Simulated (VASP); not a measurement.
# RbBi2 (Fd-3m) in VASP: further runs, part 2 of 2

VASP 6.6.1. Earlier steps stand in the parts before.

## 5. Single point, PBEsol

This run uses another cell than the first one, of 36.90 Å³/atom, 1.064 times its volume.

File INCAR:

```
SYSTEM = RbBi2
PREC = Accurate ; ENCUT = 520
EDIFF = 1E-6 ; ISMEAR = 1
SIGMA = 0.1 ; LREAL = .FALSE.
LASPH = .TRUE. ; NELM = 60
ALGO = Normal ; ISIF = 2
LWAVE = .FALSE. ; LCHARG = .TRUE.
GGA = PS ; LELF = .TRUE.
LVHAR = .TRUE. ; NBANDS = 48
```

File KPOINTS:

```
regular mesh
0
G
  5 5 5
  0 0 0
```

File POSCAR:

```
RbBi2
1.0
    0.0000000000      4.8013940000      4.8013940000
    4.8013940000      0.0000000000      4.8013940000
    4.8013940000      4.8013940000      0.0000000000
Rb Bi
2 4
Direct
    0.5000000000      0.5000000000      0.5000000000
    0.7500000000      0.7500000000      0.7500000000
    0.6250000000      0.1250000000      0.1250000000
    0.1250000000      0.1250000000      0.1250000000
    0.1250000000      0.1250000000      0.6250000000
    0.1250000000      0.6250000000      0.1250000000
```

Potentials or basis: VASP PAW PBE potentials, release 64 (Rb_sv, Bi_d).

The run is started by

```bash
cat potpaw_PBE.64/Rb_sv/POTCAR potpaw_PBE.64/Bi_d/POTCAR > POTCAR
mpirun -np 1 vasp_std > vasp.out
```

OUTCAR:

```text
SYSTEM = RbBi2
   PREC = Accurate
   ENCUT = 520
   EDIFF = 1E-6
   ISMEAR = 1
   LREAL = .FALSE.
   LASPH = .TRUE.
   NELM = 60
   ISIF = 2
   GGA = PS

 ion  position               nearest neighbor table
   1  0.500  0.500  0.500-   4 3.98   3 3.98   5 3.98   6 3.98   4 3.98   5 3.98   3 3.98   4 3.98
                             6 3.98   5 3.98   6 3.98   3 3.98   2 4.16   2 4.16   2 4.16   2 4.16
   2  0.750  0.750  0.750-   3 3.98   5 3.98   6 3.98   4 3.98   3 3.98   6 3.98   3 3.98   4 3.98
                             5 3.98   4 3.98   5 3.98   6 3.98   1 4.16   1 4.16   1 4.16   1 4.16
   3  0.625  0.125  0.125-   4 3.40   5 3.40   6 3.40   4 3.40   5 3.40   6 3.40   1 3.98   2 3.98
                             2 3.98   1 3.98   2 3.98   1 3.98
   4  0.125  0.125  0.125-   3 3.40   5 3.40   6 3.40   5 3.40   6 3.40   3 3.40   1 3.98   2 3.98
                             1 3.98   2 3.98   1 3.98   2 3.98
   5  0.125  0.125  0.625-   4 3.40   3 3.40   4 3.40   6 3.40   6 3.40   3 3.40   1 3.98   2 3.98
                             1 3.98   2 3.98   1 3.98   2 3.98
   6  0.125  0.625  0.125-   4 3.40   5 3.40   3 3.40   4 3.40   5 3.40   3 3.40   1 3.98   2 3.98
                             1 3.98   2 3.98   1 3.98   2 3.98

  LATTYP: Found a face centered cubic cell.
 ALAT       =     9.6027880000

  Lattice vectors:

[... 181 lines left out ...]

 k-point     1 :       0.0000    0.0000    0.0000
  band No.  band energies     occupation
      1     -23.0031      2.00000
      2     -22.9671      2.00000
      3     -18.2218      2.00000
      4     -18.1518      2.00000
      5     -18.1518      2.00000
      6     -18.1518      2.00000
[... 499 lines left out ...]
     47       8.3321      0.00000
     48       8.8082      0.00000

------------------------ aborting loop because EDIFF is reached ----------------------------------------

  FORCE on cell =-STRESS in cart. coord.  units (eV):
  Direction    XX          YY          ZZ          XY          YZ          ZX
  --------------------------------------------------------------------------------------
  -------------------------------------------------------------------------------------
  Total       -0.6816742     -0.6816742     -0.6816742      0.0000000      0.0000000      0.0000000
  in kB       -4.9335028     -4.9335028     -4.9335028      0.0000000      0.0000000      0.0000000
  external PRESSURE =      -4.9335028 kB  Pullay stress =       0.0000000 kB

 VOLUME and BASIS-vectors are now :
 -----------------------------------------------------------------------------
  energy-cutoff  :      520.00
  volume of cell :      221.38
      direct lattice vectors                 reciprocal lattice vectors
     0.000000000  4.801394000  4.801394000    -0.104136424  0.104136424  0.104136424
     4.801394000  0.000000000  4.801394000     0.104136424 -0.104136424  0.104136424
     4.801394000  4.801394000  0.000000000     0.104136424  0.104136424 -0.104136424

 POSITION                                       TOTAL-FORCE (eV/Angst)
 -----------------------------------------------------------------------------------
      4.80139      4.80139      4.80139        -0.000000     -0.000000     -0.000000
      7.20209      7.20209      7.20209         0.000000      0.000000      0.000000
      1.20035      3.60105      3.60105         0.000000      0.000000      0.000000
      1.20035      1.20035      1.20035         0.000000      0.000000      0.000000
      3.60105      3.60105      1.20035         0.000000     -0.000000      0.000000
      3.60105      1.20035      3.60105         0.000000      0.000000      0.000000
 -----------------------------------------------------------------------------------
    total drift:                                0.000000      0.000000      0.000000

  FREE ENERGIE OF THE ION-ELECTRON SYSTEM (eV)
  ---------------------------------------------------
  free  energy   TOTEN  =       -20.8900987281 eV

  energy  without entropy=      -20.8775813149  energy(sigma->0) =      -20.88592626
```

OSZICAR:

```text
N       E                     dE             d eps       ncg     rms          rms(c)
DAV:   1     0.901739867457E+03    0.90174E+03   -0.38388E+04   960   0.176E+03
DAV:   2     0.937616914978E+02   -0.80798E+03   -0.78692E+03   976   0.495E+02
DAV:   3    -0.151547216025E+02   -0.10892E+03   -0.10636E+03  1296   0.196E+02
DAV:   4    -0.205906357616E+02   -0.54359E+01   -0.53949E+01  1160   0.448E+01
DAV:   5    -0.209974644946E+02   -0.40683E+00   -0.40647E+00  1656   0.989E+00    0.419E+00
DAV:   6    -0.209224055767E+02    0.75059E-01   -0.97612E-02  1232   0.234E+00    0.256E+00
DAV:   7    -0.208876808129E+02    0.34725E-01   -0.13877E-01  1256   0.229E+00    0.373E-01
DAV:   8    -0.208900866666E+02   -0.24059E-02   -0.30161E-02  1216   0.835E-01    0.121E-01
DAV:   9    -0.208900755685E+02    0.11098E-04   -0.20890E-03  1392   0.185E-01    0.398E-02
DAV:  10    -0.208900938714E+02   -0.18303E-04   -0.17982E-04  1160   0.685E-02    0.134E-02
DAV:  11    -0.208900986632E+02   -0.47918E-05   -0.37588E-05  1296   0.263E-02    0.559E-03
DAV:  12    -0.208900987281E+02   -0.64882E-07   -0.43034E-06   984   0.119E-02
   1 F= -.20890099E+02 E0= -.20885926E+02  d E =-.125174E-01
```

Run time: 74 s. Hardware: 1 thread of Intel Xeon 6975P-C (Granite Rapids), shared host; peak memory 0.42 GiB.

What came out:

| Item | Value |
| --- | --- |
| Free energy | -20.8901 eV |
| Pressure | -0.5 GPa |
| Band gap on the k mesh | none (metal or under the smearing width) |

Caveat: the PAW data sets were made with another functional, which shifts forces and pressure a little; spin-orbit coupling is left out, which moves the levels of the heavy elements.

## 6. Summary

```tsv
cell	gap on the mesh (eV)	pressure (GPa)
Fd-3m, 34.68 Å³/atom	none	1.6
Fd-3m, 35.42 Å³/atom	none	0.8
Fd-3m, 36.16 Å³/atom	none	0.1
Fd-3m, 36.9 Å³/atom	none	-0.5
```

Alike in all rows: task single point; level PBEsol; potentials or basis VASP PAW PBE potentials, release 64 (Rb_sv, Bi_d); no spin polarisation; k mesh 5 × 5 × 5; cutoff (eV) 520; smearing methfessel-paxton 0.1 eV.

Every run on the cell as given and a fine mesh finds a metal.

Caveats: the PAW data sets were made with another functional, which shifts forces and pressure a little; spin-orbit coupling is left out, which moves the levels of the heavy elements.

Absolute energies hang on the potentials; compare differences alone.
